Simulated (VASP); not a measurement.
# Si16CO in VASP: a series of runs

Si16CO is run at these levels: PBE+D3(BJ); tasks: single point.

All numbers are computed with VASP 6.6.1; they aren't measurements. Logs are shortened: lines on timing, memory, paths and dates and some standing lists are left out, and cuts for length are marked.

### Step 1. The cell of the first run

The cell holds a slab with vacuum, 18 atoms: a = 7.631 Å, b = 6.313 Å, c = 23.382 Å, α = 90.00°, β = 90.00°, γ = 90.00°.

### Step 2. Single point, PBE+D3(BJ)

Input file INCAR:

```
PREC = Accurate
ENCUT = 520
EDIFF = 1E-6
ISMEAR = 0
SIGMA = 0.05
LREAL = F
LASPH = T
NELM = 120
ALGO = Normal
ISIF = 2
LWAVE = F
LCHARG = F
LDIPOL = T
IDIPOL = 3
DIPOL = 0.5 0.5 0.291
GGA = PE
IVDW = 12
NBANDS = 52
GGA_COMPAT = F
NELMDL = -8
```

Input file KPOINTS:

```
Automatic mesh
0
Gamma
  4 4 1
```

Input file POSCAR:

```
Si16CO
1.0
    7.6310340394      0.0000000000      0.0000000000
    0.0000000000      6.3129357895      0.0000000000
    0.0000000000      0.0000000000     23.3818711397
Si O C
16 1 1
Direct
    0.0000000000      0.9369021388      0.1710727074
    0.5000000000      0.9369021388      0.1710727074
    0.0000000000      0.5630978612      0.1710727074
    0.5000000000      0.5630978612      0.1710727074
    0.2500000000      0.4369021388      0.2181794972
    0.7500000000      0.4369021388      0.2181794972
    0.2500000000      0.0630978612      0.2181794972
    0.7500000000      0.0630978612      0.2181794972
    0.2500000000      0.9332664454      0.3129675409
    0.7500000000      0.9332664454      0.3129675409
    0.2500000000      0.5667335546      0.3129675409
    0.7500000000      0.5667335546      0.3129675409
    0.0000000000      0.4266292815      0.3520621207
    0.5000000000      0.4266292815      0.3520621207
    0.0000000000      0.0733707185      0.3520621207
    0.5000000000      0.0733707185      0.3520621207
    0.0000000000      0.4266292815      0.4846434690
    0.0000000000      0.4266292815      0.5338268723
```

Potentials or basis: VASP PAW PBE potentials, release 64 (Si, O, C).

On the command line:

```sh
cat potpaw_PBE.64/Si/POTCAR potpaw_PBE.64/O/POTCAR potpaw_PBE.64/C/POTCAR > POTCAR
mpirun -np 1 vasp_std > vasp.out
```

OUTCAR:

```text
PREC = Accurate
   ENCUT = 520
   EDIFF = 1E-6
   ISMEAR = 0
   LREAL = F
   LASPH = T
   NELM = 120
   ISIF = 2
   GGA = PE
   IVDW = 12
   NELMDL = -8
 IVDW          = 12

 ion  position               nearest neighbor table
   1  0.000  0.937  0.171-   7 2.34   8 2.34   3 2.36
   2  0.500  0.937  0.171-   7 2.34   8 2.34   4 2.36
   3  0.000  0.563  0.171-   5 2.34   6 2.34   1 2.36
   4  0.500  0.563  0.171-   5 2.34   6 2.34   2 2.36
   5  0.250  0.437  0.218-   3 2.34   4 2.34   7 2.36  11 2.36
   6  0.750  0.437  0.218-   3 2.34   4 2.34   8 2.36  12 2.36
   7  0.250  0.063  0.218-   1 2.34   2 2.34   5 2.36   9 2.36
   8  0.750  0.063  0.218-   1 2.34   2 2.34   6 2.36  10 2.36
   9  0.250  0.933  0.313-  15 2.29  16 2.29  11 2.31   7 2.36
  10  0.750  0.933  0.313-  15 2.29  16 2.29  12 2.31   8 2.36
  11  0.250  0.567  0.313-  13 2.29  14 2.29   9 2.31   5 2.36
  12  0.750  0.567  0.313-  13 2.29  14 2.29  10 2.31   6 2.36
  13  0.000  0.427  0.352-  15 2.23  12 2.29  11 2.29
  14  0.500  0.427  0.352-  16 2.23  12 2.29  11 2.29
  15  0.000  0.073  0.352-  13 2.23  10 2.29   9 2.29
  16  0.500  0.073  0.352-  14 2.23  10 2.29   9 2.29
  17  0.000  0.427  0.485-  18 1.15
  18  0.000  0.427  0.534-  17 1.15

  LATTYP: Found a simple orthorhombic cell.
 ALAT       =     6.3129357895
 B/A-ratio  =     1.2087932293
 C/A-ratio  =     3.7038030988

  Lattice vectors:

 A1 = (   0.0000000000,  -6.3129357895,   0.0000000000)
 A2 = (   7.6310340394,   0.0000000000,   0.0000000000)
 A3 = (   0.0000000000,   0.0000000000,  23.3818711397)

Analysis of symmetry for initial positions (statically):
=====================================================================
 Subroutine PRICEL returns:
 Original cell was already a primitive cell.

 Routine SETGRP: Setting up the symmetry group for a
 simple orthorhombic supercell.

 Subroutine GETGRP returns: Found  2 space group operations
 (whereof  2 operations were pure point group operations)
 out of a pool of  8 trial point group operations.

The static configuration has the point symmetry C_1h.

Analysis of symmetry for dynamics (positions and initial velocities):
=====================================================================
 Subroutine PRICEL returns:
 Original cell was already a primitive cell.

 Routine SETGRP: Setting up the symmetry group for a
 simple orthorhombic supercell.

 Subroutine GETGRP returns: Found  2 space group operations
 (whereof  2 operations were pure point group operations)
 out of a pool of  8 trial point group operations.

The dynamic configuration has the point symmetry C_1h.

 Subroutine INISYM returns: Found  2 space group operations
 (whereof  2 operations are pure point group operations),
 and found     1 'primitive' translations

----------------------------------------------------------------------------------------

                                     Primitive cell

  volume of cell :    1126.4036

  direct lattice vectors                    reciprocal lattice vectors
     7.631034039  0.000000000  0.000000000     0.131043840  0.000000000  0.000000000
     0.000000000  6.312935790  0.000000000     0.000000000  0.158404906  0.000000000
     0.000000000  0.000000000 23.381871140     0.000000000  0.000000000  0.042768177

  length of vectors
     7.631034039  6.312935790 23.381871140     0.131043840  0.158404906  0.042768177

  position of ions in fractional coordinates (direct lattice)
     0.000000000  0.936902139  0.171072707
     0.500000000  0.936902139  0.171072707
     0.000000000  0.563097861  0.171072707
     0.500000000  0.563097861  0.171072707
     0.250000000  0.436902139  0.218179497
     0.750000000  0.436902139  0.218179497
[... 10 lines left out ...]
     0.000000000  0.426629281  0.484643469
     0.000000000  0.426629281  0.533826872

  ion indices of the primitive-cell ions
   primitive index   ion index
                 1           1
                 2           2
                 3           3
                 4           4
                 5           5
                 6           6
[... 10 lines left out ...]
                17          17
                18          18

----------------------------------------------------------------------------------------

 KPOINTS: Automatic mesh

Automatic generation of k-mesh.
 Grid dimensions read from file:
 generate k-points for:    4    4    1

 Generating k-lattice:

  Cartesian coordinates                     Fractional coordinates (reciprocal lattice)
     0.032760960  0.000000000  0.000000000     0.250000000  0.000000000  0.000000000
     0.000000000  0.039601226  0.000000000     0.000000000  0.250000000  0.000000000
     0.000000000  0.000000000  0.042768177     0.000000000  0.000000000  1.000000000

  Length of vectors
     0.032760960  0.039601226  0.042768177

  Shift w.r.t. Gamma in fractional coordinates (k-lattice)
     0.000000000  0.000000000  0.000000000

 Subroutine IBZKPT returns following result:
 ===========================================

 Found      9 irreducible k-points:

 Following reciprocal coordinates:
            Coordinates               Weight
  0.000000  0.000000  0.000000      1.000000
  0.250000  0.000000  0.000000      2.000000
  0.500000  0.000000  0.000000      1.000000
  0.000000  0.250000  0.000000      2.000000
  0.250000  0.250000  0.000000      4.000000
  0.500000  0.250000  0.000000      2.000000
  0.000000  0.500000  0.000000      1.000000
  0.250000  0.500000  0.000000      2.000000
  0.500000  0.500000  0.000000      1.000000
   k-points           NKPTS =      9   k-points in BZ     NKDIM =      9   number of bands    NBANDS=     52
   number of dos      NEDOS =    301   number of ions     NIONS =     18
   total plane-waves  NPLWV = 518400
   dimension x,y,z NGX =    60 NGY =   48 NGZ =  180
   dimension x,y,z NGXF=   120 NGYF=   96 NGZF=  360
   ions per type =              16   1   1
   NGX,Y,Z   is equivalent  to a cutoff of  13.07, 12.64, 12.80 a.u.
   NGXF,Y,Z  is equivalent  to a cutoff of  26.14, 25.28, 25.60 a.u.
 SYSTEM =  unknown system
   PREC   = accura    normal or accurate (medium, high low for compatibility)
   ISTART =      0    job   : 0-new  1-cont  2-samecut
   ICHARG =      2    charge: 1-file 2-atom 10-const
   ISPIN  =      1    spin polarized calculation?
   LNONCOLLINEAR =      F non collinear calculations
   LSORBIT =      F    spin-orbit coupling
   LASPH  =      T    aspherical Exc in radial PAW
   ENCUT  =  520.0 eV  38.22 Ry    6.18 a.u.  14.19 11.74 43.47*2*pi/ulx,y,z
   NELM   =    120;   NELMIN=  2; NELMDL= -8     # of ELM steps
   EDIFF  = 0.1E-05   stopping-criterion for ELM
   LREAL  =      F    real-space projection
   EDIFFG = 0.1E-04   stopping-criterion for IOM
   NSW    =      0    number of steps for IOM
   IBRION =     -1    ionic relax: 0-MD 1-quasi-New 2-CG
   NFREE  =      0    steps in history (QN), initial steepest desc. (CG)
   ISIF   =      2    stress and relaxation
   ISYM   =      2    0-nonsym 1-usesym 2-fastsym
   POTIM  = 0.5000    time-step for ionic-motion
   TEBEG  =    0.0;   TEEND  =   0.0 temperature during run
   PSTRESS=    0.0 pullay stress
   NELECT =      74.0000    total number of electrons
   NUPDOWN=      -1.0000    fix difference up-down
   EMIN   =  10.00;   EMAX   =-10.00  energy-range for DOS
   EFERMI =   0.00;   METHOD = LEGACY
   ISMEAR =     0;   SIGMA  =   0.05  broadening in eV -4-tet -1-fermi 0-gaus
   EFERMI_NEDOS =   21; number of points for ismear=-14 and -15
   IALGO  =     38    algorithm
   IMIX   =      4    mixing-type and parameters
     AMIX     =   0.40;   BMIX     =  1.00
     AMIX_MAG =   1.60;   BMIX_MAG =  1.00
  volume/ion in A,a.u.               =      62.58       422.30
  Fermi-wavevector in a.u.,A,eV,Ry     =   0.660573  1.248302  5.936991  0.436357
  Thomas-Fermi vector in A             =   1.733063
   LORBIT       =      0    0 simple, 1 ext, 2 COOP (PROOUT), +10 PAW based schemes
   GGA     = PE    functional components
   LHFCALC =     F    Hartree Fock is set to
   AEXX    =    0.0000 exact exchange contribution
   IVDW    =    12    specifies the selected vdW correction
   LEPSILON=     F    determine dielectric tensor
   LRPA    =     F    only Hartree local field effects (RPA)
 non-spin polarized calculation
 Gauss-broadening in eV      SIGMA  =   0.05
  energy-cutoff  :      520.00
  volume of cell :     1126.40
 maximum number of plane-waves:     30368
 NGX is ok and might be reduce to    60
   NGX = 29   NGY = 23   NGZ = 87

 dipolmoment           0.000000      0.000000      0.000060 electrons x Angstroem

 number of electron      74.0000001 magnetization

 dipolmoment           0.000000      0.000000     -0.055647 electrons x Angstroem

 Free energy of the ion-electron system (eV)
  ---------------------------------------------------
  ext. energy  EPLUGINS =         0.00000000
  ---------------------------------------------------
  free energy    TOTEN  =       -93.46657160 eV

  energy without entropy =      -93.46163891  energy(sigma->0) =      -93.46410525

 E-fermi :  -1.4815     XC(G=0):  -3.6419

 val. band max:       -1.5317014581   @ k =   0.0000   0.2500   0.0000
 cond. band min:      -1.4341033983   @ k =   0.2500   0.5000   0.0000
 fundamental gap:      0.0975980597
 Fermi energy:        -1.4814732734

 k-point     1 :       0.0000    0.0000    0.0000
  band No.  band energies     occupation
      1     -26.3493      2.00000
      2     -13.1498      2.00000
      3     -11.8407      2.00000
      4     -11.4546      2.00000
      5     -11.3614      2.00000
      6     -10.7775      2.00000
[... 41 lines left out ...]
     48       1.5583      0.00000
     49       1.5695      0.00000
[... 414 lines left out ...]
     48       1.8620      0.00000
     49       1.8849      0.00000
 [bands above 49 left out]

------------------------ aborting loop because EDIFF is reached ----------------------------------------

 vacuum level on the upper side and lower side of the slab       (xc-potential included)        -0.207        -0.006

 Edisp (eV)   -4.27502

 E8    (eV) :    -1.8418

  FORCE on cell =-STRESS in cart. coord.  units (eV):
  Direction    XX          YY          ZZ          XY          YZ          ZX
  --------------------------------------------------------------------------------------
  -------------------------------------------------------------------------------------
  Total       3.58261    -2.01132    -3.39424     0.00000     0.14207     0.00000
  in kB       5.09585    -2.86087    -4.82791     0.00000     0.20208     0.00000
  external pressure =       -0.86 kB  Pullay stress =        0.00 kB

 VOLUME and BASIS-vectors are now :
 -----------------------------------------------------------------------------
  energy-cutoff  :      520.00
  volume of cell :     1126.40
      direct lattice vectors                 reciprocal lattice vectors
     7.631034039  0.000000000  0.000000000     0.131043840  0.000000000  0.000000000
     0.000000000  6.312935790  0.000000000     0.000000000  0.158404906  0.000000000
     0.000000000  0.000000000 23.381871140     0.000000000  0.000000000  0.042768177

 POSITION                                       TOTAL-FORCE (eV/Angst)
 -----------------------------------------------------------------------------------
      0.00000      5.91460      4.00000         0.000000     -0.768542      0.624282
      3.81552      5.91460      4.00000         0.000000     -0.776048      0.645459
      0.00000      3.55480      4.00000         0.000000      0.772560      0.624381
      3.81552      3.55480      4.00000         0.000000      0.766133      0.603926
      1.90776      2.75814      5.10144        -0.009861      0.007580     -0.585029
      5.72328      2.75814      5.10144         0.009861      0.007580     -0.585029
[... 10 lines left out ...]
      0.00000      2.69328     11.33187         0.000000      0.051969      0.872704
      0.00000      2.69328     12.48187         0.000000     -0.008293     -0.665444
 -----------------------------------------------------------------------------------
    total drift:                                0.000000      0.000012     -0.000728

  FREE ENERGIE OF THE ION-ELECTRON SYSTEM (eV)
  ---------------------------------------------------
  free  energy   TOTEN  =       -97.7415933061 eV

  energy  without entropy=      -97.7366606180  energy(sigma->0) =      -97.73912696

 vacuum level on the upper side and lower side of the slab         2.957         3.165
```

Wall time 41 min (1 thread of Oxide Virtual Turin-like, shared host); peak memory 1.1 GiB.

Results:

- Free energy: -97.7416 eV
- Largest force: 1.009 eV/Å
- Band gap on the k mesh: zero (bands 37 and 38 overlap by 0.36 eV)
- Dispersion energy per atom: -0.238 eV

Forces in eV/Å, atoms in the order of the input:
```
Si   0.000 -0.769  0.624
Si   0.000 -0.776  0.645
Si   0.000  0.773  0.624
Si   0.000  0.766  0.604
Si  -0.010  0.008 -0.585
Si   0.010  0.008 -0.585
Si   0.006 -0.015 -0.595
Si  -0.006 -0.015 -0.595
Si  -0.015  0.017 -0.014
Si   0.015  0.017 -0.014
Si   0.003  0.015  0.009
Si  -0.003  0.015  0.009
Si   0.000 -0.092 -0.293
Si   0.000 -0.065 -0.004
Si   0.000  0.009 -0.009
Si   0.000  0.063 -0.030
O    0.000  0.052  0.873
C    0.000 -0.008 -0.665
```

### Step 3. Single point, PBE+D3(BJ)

Input file INCAR:

```
ALGO = Normal
DIPOL = 0.5 0.5 0.291
EDIFF = 1E-6
ENCUT = 520
GGA = PE
GGA_COMPAT = F
IDIPOL = 3
ISIF = 2
ISMEAR = 0
IVDW = 12
LASPH = T
LCHARG = F
LDIPOL = T
LREAL = F
LWAVE = F
NBANDS = 52
NELM = 120
NELMDL = -8
PREC = Accurate
SIGMA = 0.05
```

Input file KPOINTS:

```
k-points
0
Gamma
  4 4 1
```

POSCAR, as its differences from that of step 2:

```diff
@@ -24,3 +24,3 @@
     0.5000000000      0.0733707185      0.3520621207
-    0.0000000000      0.4266292815      0.4846434690
-    0.0000000000      0.4266292815      0.5338268723
+    0.0000000000      0.9266292815      0.4846434690
+    0.0000000000      0.9266292815      0.5338268723
```

Potentials or basis: VASP PAW PBE potentials, release 64 (Si, O, C).

On the command line:

```sh
cat potpaw_PBE.64/Si/POTCAR potpaw_PBE.64/O/POTCAR potpaw_PBE.64/C/POTCAR > POTCAR
mpirun -np 1 vasp_std > vasp.out
```

It took 39 min on 1 thread of Oxide Virtual Turin-like, shared host; peak memory 1.2 GiB.

It converged, with:

```
Free energy                : -97.7873 eV
Largest force              : 1.015 eV/Å
Band gap on the k mesh     : zero (bands 37 and 38 overlap by 0.35 eV)
Dispersion energy per atom : -0.237 eV
```

Forces on the atoms (eV/Å):
```
Si   0.000 -0.776  0.624
Si   0.000 -0.778  0.613
Si   0.000  0.772  0.624
Si   0.000  0.784  0.644
Si   0.002  0.017 -0.593
Si  -0.002  0.017 -0.593
Si  -0.010 -0.011 -0.583
Si   0.010 -0.011 -0.583
Si   0.002 -0.011  0.007
Si  -0.002 -0.011  0.007
Si  -0.005 -0.011 -0.008
Si   0.005 -0.011 -0.008
Si   0.000 -0.059  0.006
Si   0.000 -0.065 -0.029
Si   0.000  0.137 -0.200
Si   0.000  0.066 -0.009
O    0.000 -0.060  0.767
C    0.000  0.011 -0.688
```

Levels at points of the mesh, in eV from the Fermi level:
```csv
k point,band 35,band 36,band 37,band 38,band 39,band 40
"(0.00, 0.00, 0.00)",-0.60,-0.10,-0.07,0.06,0.29,1.19
"(0.50, 0.00, 0.00)",-1.15,-0.12,-0.10,0.73,0.74,1.35
"(0.00, 0.50, 0.00)",-0.98,-0.97,-0.52,0.23,0.45,0.74
"(0.50, 0.50, 0.00)",-0.65,-0.46,-0.45,0.28,0.28,0.51
```

### Step 4. Single point, PBE+D3(BJ)

Input file INCAR:

```
PREC     = Accurate       # precision mode
ENCUT    = 520            # plane-wave cutoff, eV
EDIFF    = 1E-6           # SCF threshold, eV
ISMEAR   = 0              # smearing method
SIGMA    = 0.05           # smearing width, eV
LREAL    = F              # projectors in reciprocal space
LASPH    = T              # aspherical terms in the spheres
NELM     = 120            # most SCF steps
ALGO     = Normal         # electronic algorithm
ISIF     = 2              # what is computed and relaxed
LWAVE    = F              # write WAVECAR
LCHARG   = T              # write CHGCAR
LDIPOL   = T            
IDIPOL   = 3            
DIPOL    = 0.5 0.5 0.291
GGA      = PE             # functional
IVDW     = 12             # dispersion correction
LELF     = T              # ELF
LVHAR    = T            
LVACPOTAV= T            
NBANDS   = 52             # bands
GGA_COMPAT= F            
NELMDL   = -8
```

Input file KPOINTS:

```
Automatic mesh
0
Gamma
  4 4 1
```

POSCAR, as its differences from that of step 3:

```diff
@@ -24,3 +24,3 @@
     0.5000000000      0.0733707185      0.3520621207
-    0.0000000000      0.9266292815      0.4846434690
-    0.0000000000      0.9266292815      0.5338268723
+    0.2500000000      0.4266292815      0.4846434690
+    0.2500000000      0.4266292815      0.5338268723
```

On the command line:

```sh
cat potpaw_PBE.64/Si/POTCAR potpaw_PBE.64/O/POTCAR potpaw_PBE.64/C/POTCAR > POTCAR
mpirun -np 1 vasp_std > vasp.out
```

Wall time 33 min (1 thread of Oxide Virtual Turin-like, shared host); peak memory 1.1 GiB.

It converged, with:

```yaml
Free_energy: -97.8136 eV
Largest_force: 0.999 eV/Å
Band_gap_on_the_k_mesh: zero (bands 37 and 38 overlap by 0.36 eV)
Dispersion_energy_per_atom: -0.238 eV
```

Forces on the atoms (eV/Å):
```
Si   0.003 -0.775  0.630
Si  -0.003 -0.775  0.630
Si  -0.003  0.775  0.622
Si   0.003  0.775  0.622
Si   0.000  0.012 -0.583
Si   0.000  0.014 -0.587
Si   0.000 -0.016 -0.593
Si   0.000 -0.013 -0.594
Si   0.000  0.000 -0.007
Si   0.000  0.003 -0.002
Si   0.000  0.009  0.005
Si   0.000 -0.001 -0.005
Si  -0.012 -0.066 -0.055
Si   0.012 -0.066 -0.055
Si  -0.005  0.061 -0.020
Si   0.005  0.061 -0.020
O    0.000  0.006  0.720
C    0.000 -0.001 -0.707
```

Levels at points of the mesh, in eV from the Fermi level:
| k point | band 34 | band 35 | band 36 | band 37 | band 38 | band 39 | band 40 | band 41 |
| --- | --- | --- | --- | --- | --- | --- | --- | --- |
| (0.00, 0.00, 0.00) | -0.90 | -0.61 | -0.10 | -0.07 | 0.06 | 0.29 | 1.19 | 1.45 |
| (0.50, 0.00, 0.00) | -1.18 | -1.16 | -0.11 | -0.11 | 0.73 | 0.74 | 1.35 | 1.36 |
| (0.00, 0.50, 0.00) | -1.03 | -0.98 | -0.97 | -0.53 | 0.23 | 0.44 | 0.75 | 0.98 |
| (0.50, 0.50, 0.00) | -0.66 | -0.64 | -0.46 | -0.46 | 0.28 | 0.28 | 0.51 | 0.53 |

### Step 5. Overview

```csv
cell,gap on the mesh (eV),largest force (eV/Å)
"as given, atomic positions A",none,1.01
"as given, atomic positions B",none,1.01
"as given, atomic positions C",none,1.00
```

Alike in all rows: task single point; level PBE+D3(BJ); potentials or basis VASP PAW PBE potentials, release 64 (Si, O, C); no spin polarisation; k mesh 4 × 4 × 1; cutoff (eV) 520; smearing gaussian 0.05 eV.

Absolute energies hang on the potentials; compare differences alone.

The gap in the log of VASP goes by the Fermi energy; the results here count the filled bands.